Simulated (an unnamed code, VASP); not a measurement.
**Cross-check of Sn11Ge5Te16 (Sn0.7Ge0.3Te, rock-salt cubic) between VASP and the unnamed code**

One calculation is typed for both programs; each brings its own data sets. How far apart do they land? The cell is invented: As first built, before any earlier steps moved the atoms or strained the cell (in the runner's words): 1x2x2 conventional cells of the SnTe type (32 atoms: 5 Ge, 11 Sn, 16 Te); Sn/Ge share their sites, the best of 600 random draws by like-pair counts in two shells; start lattice by linear mixing of the end members' cells; atoms moved at random by 0.02 A. It may not be a known or stable phase. Of the first pair: The structure shown is the start of the unnamed-code relaxation below; VASP solves that cell, so the two are compared at the walk's first step.

Calculated with the unnamed code; plane waves, with VASP 6.6.1 beside it; PBE with D3(BJ).

## 1. Starting point

The cell holds 32 atoms: 5 Ge, 11 Sn and 16 Te. Its edges and angles: a = 6.358 Å, b = 12.705 Å, c = 12.728 Å, α = 91.5°, β = 90.5°, γ = 89.6°. It derives from SnTe (SnTe type, space group 225), repeated 1×2×2. As first built, before any earlier steps moved the atoms or strained the cell (in the runner's words): 1x2x2 conventional cells of the SnTe type (32 atoms: 5 Ge, 11 Sn, 16 Te); Sn/Ge share their sites, the best of 600 random draws by like-pair counts in two shells; start lattice by linear mixing of the end members' cells; atoms moved at random by 0.02 A.

## 2. The unnamed code: relaxation, PBE with D3(BJ)

The unnamed code runs on its default PAW (the set named soft_2) files.

The two programs are compared at the cell with which this relaxation starts, whose forces are those of its first step.

Input file input.yaml:

```yaml
crystal:
  lattice:
    - [6.35752, 0.02208, -0.02836]
    - [0.04415, 12.7033, -0.17187]
    - [-0.05673, -0.17187, 12.72646]
  atoms:
    - { symbol: Ge, position: [0.96752, 0.99048, 0.01139] }
    - { symbol: Ge, position: [0.98025, 0.23895, 0.76147] }
    - { symbol: Ge, position: [0.54616, 0.24246, 0.51383] }
    - { symbol: Ge, position: [0.45591, 0.48966, 0.26272] }
    - { symbol: Ge, position: [0.02314, 0.48644, 0.51111] }
    - { symbol: Sn, position: [0.98357, 0.24959, 0.25962] }
    - { symbol: Sn, position: [0.48958, 0.99453, 0.25424] }
    - { symbol: Sn, position: [0.49753, 0.24833, 0.00915] }
    - { symbol: Sn, position: [0.00501, 0.99459, 0.50943] }
    - { symbol: Sn, position: [0.49999, 0.99674, 0.75512] }
    - { symbol: Sn, position: [0.00035, 0.492, 0.00709] }
    - { symbol: Sn, position: [0.99377, 0.74638, 0.25265] }
    - { symbol: Sn, position: [0.49206, 0.74803, 0.00302] }
    - { symbol: Sn, position: [0.9964, 0.74245, 0.751] }
    - { symbol: Sn, position: [0.50807, 0.49488, 0.75608] }
    - { symbol: Sn, position: [0.49479, 0.7388, 0.50071] }
    - { symbol: Te, position: [0.51759, 0.00549, 0.99702] }
    - { symbol: Te, position: [0.49039, 0.2646, 0.24869] }
    - { symbol: Te, position: [0.9968, 0.00622, 0.23714] }
    - { symbol: Te, position: [0.0043, 0.25061, 0.98596] }
    - { symbol: Te, position: [0.51424, 0.01565, 0.49624] }
    - { symbol: Te, position: [0.52994, 0.25329, 0.7378] }
    - { symbol: Te, position: [0.00863, 0.01353, 0.74984] }
    - { symbol: Te, position: [0.00132, 0.26184, 0.49944] }
    - { symbol: Te, position: [0.50851, 0.50494, 0.9957] }
    - { symbol: Te, position: [0.50249, 0.75337, 0.24394] }
    - { symbol: Te, position: [0.00637, 0.50403, 0.24607] }
    - { symbol: Te, position: [0.0004, 0.76395, 0.9938] }
    - { symbol: Te, position: [0.47783, 0.4978, 0.4865] }
    - { symbol: Te, position: [0.50482, 0.75414, 0.74274] }
    - { symbol: Te, position: [0.01365, 0.50034, 0.73469] }
    - { symbol: Te, position: [0.00042, 0.75374, 0.49465] }
kpoints:
  mp_grid: { grid: [4, 2, 2], shift: [0.5, 0.5, 0.5] }
hamiltonian:
  xc: pbe
  dispersion: d3bj
scf:
  occupations: { method: methfessel_paxton, width: 0.15 }
output:
  forces: true
  stress: true
relax:
  f_tol: 0.02
  max_steps: 25
  cell: { stress_tol: 0.1 }
```

The run is started by

```sh
$ dft run input.yaml --threads 4 --pin off --max-ram 15360MiB --backend cpu --events-out ev --progress --plain --runs-dir out
```

Numbers of over 12 decimals in the logs are rounded to 6 here.

The program printed:

```text
The last accepted step is kept in <dir> (removed where the run ends without a failure and the disk answers)
Engine: dft, aarch64-unknown-linux-gnu
Pseudopotentials: kind: paw
Pseudopotential: Ge, paw, valence charge 14, recommended cutoff 420 eV (normal), Ge.paw
Pseudopotential: Sn, paw, valence charge 14, recommended cutoff 420 eV (normal), Sn.paw
Pseudopotential: Te, paw, valence charge 16, recommended cutoff 420 eV (normal), Te.paw
Functional definition: PBE
  parameter kappa = 0.804
  parameter beta = 0.066725
  exchange = pbe_x(kappa = kappa, mu = beta*pi^2/3)
  correlation = pbe_c(beta = beta)
Crystal: 32 atoms, lattice volume = 1027.588 Å³
Basis set: ecut = 420 eV, 20119 PW (Γ), exchange–correlation on 90×180×180 points (8 copies of the dense FFT grid, shifted against one another)
Bands: 288, of which v1, the nominal top of the filled ones, is band 240 counted from 1 (239 counted from 0)
Symmetry: 1 space group operations
Space group: P1 (ITA 1), of the structure as read, at distance tolerance 1.0e-4 Å
k-points: 8 of 16 (time reversal used)
Non-local potential: Ge, projectors of the file, l = 0: 2, l = 1: 2, l = 2: 3, l = 3: 1
Non-local potential: Sn, projectors of the file, l = 0: 2, l = 1: 2, l = 2: 2, l = 3: 2
Non-local potential: Te, projectors of the file, l = 0: 2, l = 1: 2, l = 2: 2, l = 3: 2
PAW form: soft (Blöchl's): semilocal exchange-correlation on the pseudo side does not see the compensation charge
PAW one-centre angular grid: Ge, 590 points (default); XC on 64 Gauss nodes
PAW one-centre angular grid: Sn, 590 points (default); XC on 64 Gauss nodes
PAW one-centre angular grid: Te, 590 points (default); XC on 64 Gauss nodes
Initial density: superposition of atomic densities (neutral atoms: chi_scale 0, normalization atom), corrected by the library's trained network
Initial wavefunctions: pseudopotential atomic-orbital guess
Functional: x = pbe(κ = 0.804, μ = 0.219515), c = pbe(β = 0.066725)
SCF iter   1: F=—  HF=-199439.643675 eV  |F-HF|=—  |Δ(HF+E_count)|=         —  Δρ=1.16e-3  dr2=3.98e-2  ethr=1.77e-3  ⟨swp⟩=6.0  Hψ=8848  notcnv=0
preconditioner: auto → Resta (q_TF=auto, 2.403 Å⁻¹)  ε∞=4.5  [insulator: Δε(μ)=0.837 eV  Ē_g=7.842 eV  σ=0.150 eV  W_gap=1.00  n_scr=238 (ndim 8)  ℏωp=14.7 eV  f_vac=0.015  D(μ)=-0.01/eV (n_scr^D=0)  ε∞_Penn≈4.5]
SCF iter   2: F=—  HF=-199439.623923 eV  |F-HF|=—  |Δ(HF+E_count)|=   1.98e-2  S|Δr|=    0.00e0  Δρ=6.31e-4  dr2=3.83e-3  ethr=8.29e-6  ⟨swp⟩=2.9  Hψ=5464  notcnv=0
SCF iter   3: F=—  HF=-199439.624486 eV  |F-HF|=—  |Δ(HF+E_count)|=   5.62e-4  S|Δr|=    0.00e0  Δρ=2.80e-4  dr2=7.64e-4  ethr=7.98e-7  ⟨swp⟩=2.0  Hψ=3095  notcnv=0
SCF iter   4: F=—  HF=-199439.624982 eV  |F-HF|=—  |Δ(HF+E_count)|=   4.96e-4  S|Δr|=    0.00e0  Δρ=7.35e-5  dr2=6.09e-5  ethr=1.59e-7  ⟨swp⟩=2.0  Hψ=2655  notcnv=0
SCF iter   5: F=—  HF=-199439.625366 eV  |F-HF|=—  |Δ(HF+E_count)|=   3.84e-4  S|Δr|=    0.00e0  Δρ=1.93e-5  dr2=7.72e-6  ethr=1.27e-8  ⟨swp⟩=2.0  Hψ=3241  notcnv=0
SCF iter   6: F=—  HF=-199439.625367 eV  |F-HF|=—  |Δ(HF+E_count)|=   7.80e-7  S|Δr|=    0.00e0  Δρ=8.44e-6  dr2=1.19e-6  ethr=1.61e-9  ⟨swp⟩=2.0  Hψ=3298  notcnv=0
SCF iter   7: F=—  HF=-199439.625368 eV  |F-HF|=—  |Δ(HF+E_count)|=   1.03e-6  S|Δr|=    0.00e0  Δρ=3.18e-6  dr2=1.77e-7  ethr=2.48e-10  ⟨swp⟩=2.0  Hψ=3298  notcnv=0
SCF iter   8: F=-199439.625368 eV  HF=-199439.625368 eV  |F-HF|=1.40e-8  |Δ(HF+E_count)|=   1.08e-7  S|Δr|=    0.00e0  Δρ=9.92e-7  dr2=1.47e-8  ethr=2.08e-11  ⟨swp⟩=4.0  Hψ=6816  notcnv=0
WARN: dispersion: an atom stands within reach of a switch of its C6 between two reference coordination numbers of its element: through that C6 alone, e_disp changes by 0.025 eV or more while the distances to its neighbours run over a stretch of 0.05 Å that contains this geometry (sites counted from 0 in the run's list of atoms or, in a supercell that it derives, in that cell's: here a list of 32) — site 10 (Sn): coordination number 3.796 (about 3.47 to 4.13 with every neighbour 0.05 Å farther or nearer), switch near 3.419 between the references 3.912 (weight 0.95) and 2.926 (weight 0.05), e_disp changing by some 0.03 eV. [rest of the remark cut]
SCF 1 converged in 8 iterations: F = -199439.625368 eV  dr2 = 1.47e-8
  greatest PAW one-centre occupation: 0.998 electrons in one spin orbital (limit 2), on the Ge atom at site 1 (counted from 0), in its partial waves of l = 2
[...]
SCF 12 converged in 5 iterations: F = -199440.003433 eV  dr2 = 3.58e-10
relax step  12: F+E_penalty+E_count = -199440.00343287 eV  Δ(F+E_penalty+E_count) = +7.857e-3 eV  max|allowed force component| = 9.205e-3 eV/Å  Δτ_max = 0.0000 Å  P = +0.009 GPa  Ω = 977.948 Å³  stress off target by 1.34e-2 GPa  SCF on the basis re-selected at this cell (its energy is not comparable with the rows above)  (5 SCF iters)
[...]
SCF converged after 5 iterations
Stability not checked: this state was not tested for a lower state beside it, because cold or Methfessel-Paxton smearing, or corrected tetrahedra, fill the levels in a way that the test cannot read (fill_not_monotonic; see scf.lower_state_search)
Free energy (F): -199440.003433 eV
Harris-Foulkes:  -199440.003433 eV  (|F-HF|=2.91e-11)
Internal energy: -199440.004308 eV  (E = F + TS)
E sigma→0 (E₀):  -199440.003652 eV
Entropy (-TS):   0.000875 eV (0.027 meV/atom)
Fermi energy:    9.503263 eV
Step filling:    the computed levels leave a gap of 0.6831 eV = 4.6 smearing widths at the electron count; against every level under it full and every level over it empty, smearing changes F+E_penalty+E_count by +0.071 meV and its σ→0 estimate by -0.148 meV
--- Per-component energies (eV) ---
  E_band       = -5976.974793
  E_kinetic    = 5474.091307
  E_local      = -42139.243602  (includes V_loc(G=0)·N_el)
  E_nonlocal   = -3256.468171
  E_hartree    = 24221.744332
  E_xc         = -6581.325858
  E_vxc        = -3049.089752  (∫ρ·V_xc dr)
  E_paw        = -130136.896042  (= ΣΔE_a)
  E_vpaw       = -11449.754160  (= ΣTr[D̂ρ^β])
  E_aug_tail   = -0.001383  (compensation charges beyond the density's cutoff)
  E_ewald      = -47009.216639
  E_disp       = -12.688253  (pairwise vdW)
  E_smearing   = 0.000875  (= −TS)
  E_closure    = 0.000000  (closes the sum)
  Σ components = -199440.003433   (vs F -199440.003433, Δ=0.00e0)
--- Forces (eV/Å), atoms counted from 1 ---
  atom   1  Ge    -0.00031664     0.00311463    -0.00233742
  atom   2  Ge     0.00058373     0.00351087    -0.00297906
  atom   3  Ge     0.00847771    -0.00035375     0.00037899
  atom   4  Ge    -0.00023009     0.00052830     0.00003435
  atom   5  Ge    -0.00276494    -0.00241354     0.00011992
  atom   6  Sn    -0.00003237     0.00181438    -0.00291777
  atom   7  Sn    -0.00155112     0.00054623    -0.00065664
  atom   8  Sn     0.00011068     0.00143584    -0.00051785
  atom   9  Sn     0.00006121    -0.00120593    -0.00102248
  atom  10  Sn    -0.00143454     0.00116157    -0.00291408
  atom  11  Sn    -0.00024805     0.00012198    -0.00238557
  atom  12  Sn    -0.00049334     0.00027515     0.00110003
  atom  13  Sn    -0.00002287     0.00045715    -0.00204337
  atom  14  Sn    -0.00064194     0.00296331    -0.00285722
  atom  15  Sn    -0.00006321     0.00120922    -0.00062954
  atom  16  Sn     0.00133828    -0.00175550    -0.00118613
  atom  17  Te     0.00056640     0.00047513     0.00000939
  atom  18  Te     0.00028789    -0.00084049    -0.00088044
  atom  19  Te     0.00121329    -0.00369407     0.00185124
  atom  20  Te     0.00050169    -0.00021958     0.00352558
  atom  21  Te     0.00061933    -0.00382075     0.00011895
  atom  22  Te    -0.00152817     0.00064189     0.00569122
  atom  23  Te     0.00107465    -0.00286085     0.00177586
  atom  24  Te    -0.00728593     0.00185736    -0.00436791
  atom  25  Te     0.00040328    -0.00368000     0.00157522
  atom  26  Te    -0.00020726    -0.00184629     0.00259102
  atom  27  Te    -0.00099389    -0.00037584     0.00423148
  atom  28  Te    -0.00005641    -0.00159903     0.00191885
  atom  29  Te     0.00065629     0.00920476     0.00136254
  atom  30  Te    -0.00013544    -0.00218999     0.00035411
  atom  31  Te     0.00194599     0.00086394    -0.00075902
  atom  32  Te     0.00016642    -0.00332594     0.00181536
  max |Σ_I F_I| component: 6.26e-7 eV/Å
--- Stress (GPa, compression-positive) ---
        0.008955      -0.001960       0.001306
       -0.001960       0.009031       0.004384
        0.001306       0.004384       0.008883
  P = ⅓ Tr σ = 0.0090 GPa (0.090 kbar)
--- Relaxed structure (11 steps of the walk, 9 accepted, 1 SCFs on fresh bases) ---
  F+E_penalty+E_count = -199440.00343287 eV   max|allowed force component| = 9.205e-3 eV/Å   (the final SCF, on the basis selected at the relaxed cell)
  cell:  # Å, volume = 977.9480 Å³
    - [6.267740, 0.054187, -0.053181]
    - [0.109503, 12.496233, -0.075288]
    - [-0.107879, -0.075646, 12.488372]
  atoms:
    - { symbol: Ge, position: [0.971837, 0.991646, 0.00871658] }
    - { symbol: Ge, position: [0.971890, 0.240450, 0.757561] }
    - { symbol: Ge, position: [0.471959, 0.244182, 0.509425] }
    - { symbol: Ge, position: [0.478950, 0.490643, 0.259239] }
    - { symbol: Ge, position: [-0.023037, 0.489691, 0.507310] }
    - { symbol: Sn, position: [0.994569, 0.249651, 0.255620] }
    - { symbol: Sn, position: [0.492862, 0.995799, 0.251905] }
    - { symbol: Sn, position: [0.494008, 0.249116, 0.00475956] }
    - { symbol: Sn, position: [-0.010272, 0.996711, 0.505853] }
    - { symbol: Sn, position: [0.494216, 0.998599, 0.752951] }
    - { symbol: Sn, position: [-0.00351044, 0.494520, 0.00481515] }
    - { symbol: Sn, position: [1.002326, 0.747198, 0.251439] }
    - { symbol: Sn, position: [0.496253, 0.748944, 0.00137761] }
    - { symbol: Sn, position: [0.996032, 0.744703, 0.750388] }
    - { symbol: Sn, position: [0.494365, 0.496936, 0.752783] }
    - { symbol: Sn, position: [0.498878, 0.743609, 0.499739] }
    - { symbol: Te, position: [0.516477, 0.00447213, 0.997913] }
    - { symbol: Te, position: [0.509621, 0.260433, 0.250700] }
    - { symbol: Te, position: [1.006173, 0.00459273, 0.241339] }
    - { symbol: Te, position: [0.00744773, 0.250072, 0.990360] }
    - { symbol: Te, position: [0.503465, 0.010750, 0.497319] }
    - { symbol: Te, position: [0.514978, 0.253174, 0.741176] }
    - { symbol: Te, position: [0.00660923, 0.010073, 0.751068] }
    - { symbol: Te, position: [0.017291, 0.259497, 0.501565] }
    - { symbol: Te, position: [0.511207, 0.504178, 0.999083] }
    - { symbol: Te, position: [0.514302, 0.751254, 0.245923] }
    - { symbol: Te, position: [0.024457, 0.503247, 0.250264] }
    - { symbol: Te, position: [0.00790233, 0.760277, 0.996100] }
    - { symbol: Te, position: [0.521130, 0.498382, 0.490539] }
    - { symbol: Te, position: [0.509443, 0.753716, 0.745429] }
    - { symbol: Te, position: [0.00808369, 0.499720, 0.739590] }
    - { symbol: Te, position: [0.011889, 0.751614, 0.496600] }
```

Elapsed: 24 min, on 4 threads of Arm Neoverse V1, shared host; peak memory 5.6 GiB.

Reading the cycles: dr2 is the Hartree energy of the density residual (eV), the measure of convergence; HF is the Harris–Foulkes estimate of the energy, which meets the free energy F at convergence.

## 3. VASP: single point, PBE with D3(BJ), start cell, pair 1

The same cell, functional, mesh and smearing now go to VASP, with its own data sets.

Lines of VASP's logs that name or quote its potential files are left out.

Input file INCAR:

```
SYSTEM = Sn11Ge5Te16
PREC = Accurate
ENCUT = 410
EDIFF = 1E-06
NELM = 120
ISMEAR = 1
SIGMA = 0.15
LREAL = Auto
ALGO = Normal
GGA = PE
IVDW = 12
NBANDS = 188
LORBIT = 11
LWAVE = .FALSE.
LCHARG = .FALSE.
ISIF = 2
ISYM = 0
LASPH = .TRUE.
GGA_COMPAT = .FALSE.
EFERMI = MIDGAP
KPAR = 4
```

Input file POSCAR:

```
Sn11Ge5Te16
1.0
    6.3575200000      0.0220800000     -0.0283600000
    0.0441500000     12.7033000000     -0.1718700000
   -0.0567300000     -0.1718700000     12.7264600000
Ge Sn Te
5 11 16
Direct
    0.9675182209      0.9904823982      0.0113914652
    0.9802483380      0.2389480918      0.7614660991
    0.5461634468      0.2424608564      0.5138318859
    0.4559145104      0.4896591425      0.2627193620
    0.0231409389      0.4864432130      0.5111131667
    0.9835767877      0.2495890167      0.2596237368
    0.4895800248      0.9945279436      0.2542430501
    0.4975297885      0.2483282087      0.0091533792
    0.0050159659      0.9945876695      0.5094332623
    0.4999955916      0.9967364671      0.7551187818
    0.0003430003      0.4919990484      0.0070930647
    0.9937649098      0.7463793613      0.2526518288
    0.4920544041      0.7480303764      0.0030188005
    0.9963987520      0.7424506836      0.7509993248
    0.5080666018      0.4948816393      0.7560833159
    0.4947821375      0.7388027391      0.5007134779
    0.5175946825      0.0054890591      0.9970189974
    0.4903840177      0.2646017354      0.2486932258
    0.9968003501      0.0062226123      0.2371389010
    0.0043050092      0.2506090604      0.9859610818
    0.5142352097      0.0156521843      0.4962396339
    0.5299350375      0.2532888654      0.7377983913
    0.0086261423      0.0135306585      0.7498369658
    0.0013170597      0.2618382753      0.4994428534
    0.5085147713      0.5049398611      0.9956975854
    0.5024879904      0.7533736570      0.2439431617
    0.0063714529      0.5040305655      0.2460706613
    0.0004010452      0.7639507019      0.9937965138
    0.4778311892      0.4977969534      0.4864988107
    0.5048258014      0.7541432468      0.7427384724
    0.0136513691      0.5003400256      0.7346882474
    0.0004221557      0.7537416549      0.4946511088
```

Input file KPOINTS:

```
Points of the shifted mesh
16
Reciprocal
 0.1250000000  0.2500000000  0.2500000000 1
 0.1250000000  0.2500000000  0.7500000000 1
 0.1250000000  0.7500000000  0.2500000000 1
 0.1250000000  0.7500000000  0.7500000000 1
 0.3750000000  0.2500000000  0.2500000000 1
 0.3750000000  0.2500000000  0.7500000000 1
 0.3750000000  0.7500000000  0.2500000000 1
 0.3750000000  0.7500000000  0.7500000000 1
 0.6250000000  0.2500000000  0.2500000000 1
 0.6250000000  0.2500000000  0.7500000000 1
 0.6250000000  0.7500000000  0.2500000000 1
 0.6250000000  0.7500000000  0.7500000000 1
 0.8750000000  0.2500000000  0.2500000000 1
 0.8750000000  0.2500000000  0.7500000000 1
 0.8750000000  0.7500000000  0.2500000000 1
 0.8750000000  0.7500000000  0.7500000000 1
```

PAW data sets: Ge_d, Sn_d and Te (PBE family, release 64).

The run is started by

```sh
$ mpirun -np 4 vasp_std
```

The program printed:

```text
[banner, memory and clock lines left out]
running    4 mpi-ranks, on    1 nodes
[...]
LDA part: xc-table for (Slater+PW92), standard interpolation
 POSCAR, INCAR and KPOINTS ok, starting setup
[...]
entering main loop
       N       E                     dE             d eps       ncg     rms          rms(c)
DAV:   1     0.395338461330E+04    0.39534E+04   -0.11251E+05  6856   0.214E+03
DAV:   2     0.729975239427E+03   -0.32234E+04   -0.31383E+04  6016   0.622E+02
DAV:   3    -0.285233623344E+02   -0.75850E+03   -0.71961E+03  6676   0.228E+02
DAV:   4    -0.118303960582E+03   -0.89781E+02   -0.86765E+02  7032   0.766E+01
[...]
DAV:  13    -0.122107301191E+03   -0.10862E-04   -0.24576E-05  6600   0.164E-02    0.162E-02
DAV:  14    -0.122107303476E+03   -0.22854E-05   -0.84859E-06  5704   0.903E-03    0.287E-03
DAV:  15    -0.122107303801E+03   -0.32481E-06   -0.54292E-07  3760   0.362E-03
   1 F= -.13421236E+03 E0= -.13421643E+03  d E =0.122118E-01
```

Hardware: 4 MPI ranks of Intel Xeon 6975P-C (Granite Rapids), shared host.

From OUTCAR (step 3):

```text
 Edisp (eV)  -12.10506

  Total     -11.71499   -11.57560   -11.62122     0.03941     0.02078    -0.02595
  in kB     -18.26558   -18.04825   -18.11938     0.06145     0.03240    -0.04047
  external pressure =      -18.14 kB  Pullay stress =        0.00 kB

 POSITION                                       TOTAL-FORCE (eV/Angst)
 -----------------------------------------------------------------------------------
      6.19410     12.60180     -0.05270         0.019512      0.007698     -0.011747
      6.19930      2.92620      9.62190         0.024719      0.005748     -0.006838
      3.45380      3.00380      6.48210        -0.023879      0.013215     -0.007011
      2.90520      6.18520      3.24640         0.021018      0.012492     -0.006396
      0.13960      6.09210      6.42040        -0.024049      0.005283     -0.009677
      6.24940      3.14770      3.23330        -0.002506      0.000120      0.001287
      3.14200     12.60090      3.05080        -0.004319      0.000630     -0.003460
      3.17350      3.16400      0.05970        -0.003889     -0.008131     -0.004485
      0.04690     12.54710      6.31220        -0.000711     -0.000482      0.002408
      3.17990     12.54310      9.42450        -0.001585      0.002599      0.007621
      0.02350      6.24880      0.00570        -0.006208      0.001576      0.005318
      6.33650      9.46000      3.05890        -0.001259     -0.003491     -0.001799
      3.16110      9.51280     -0.10410        -0.002203      0.006521      0.004110
      6.32480      9.32450      9.40170        -0.001319      0.005511      0.003802
[...]
-----------------------------------------------------------------------------------
    total drift:                                0.001461     -0.005190      0.013750

  FREE ENERGIE OF THE ION-ELECTRON SYSTEM (eV)
  ---------------------------------------------------
  free  energy   TOTEN  =      -134.2123638417 eV

  energy  without entropy=     -134.2245756367  energy(sigma->0) =     -134.21643444

[... 3 further parts left out ...]
[key lines of the parts left out:]
E-fermi :   5.7033
```

Methfessel-Paxton smearing is not meant for a cell with a gap.

(Part 1 of 2 ends here.)

[Lines on the potential files, build, host, timing and source positions are cut from VASP's logs without a mark.]

[Logs are printed without paths, hosts, clocks, repeated set-up lines and the standing remarks that a program may print on its own settings, such as how far it seeks lower states.]

[Hosts, paths, dates, database ids (printed as entryN), source tags and the programs' standing remarks are cut or masked in the printed files.]

[VASP runs that did not converge can be left out without a line of their own.]
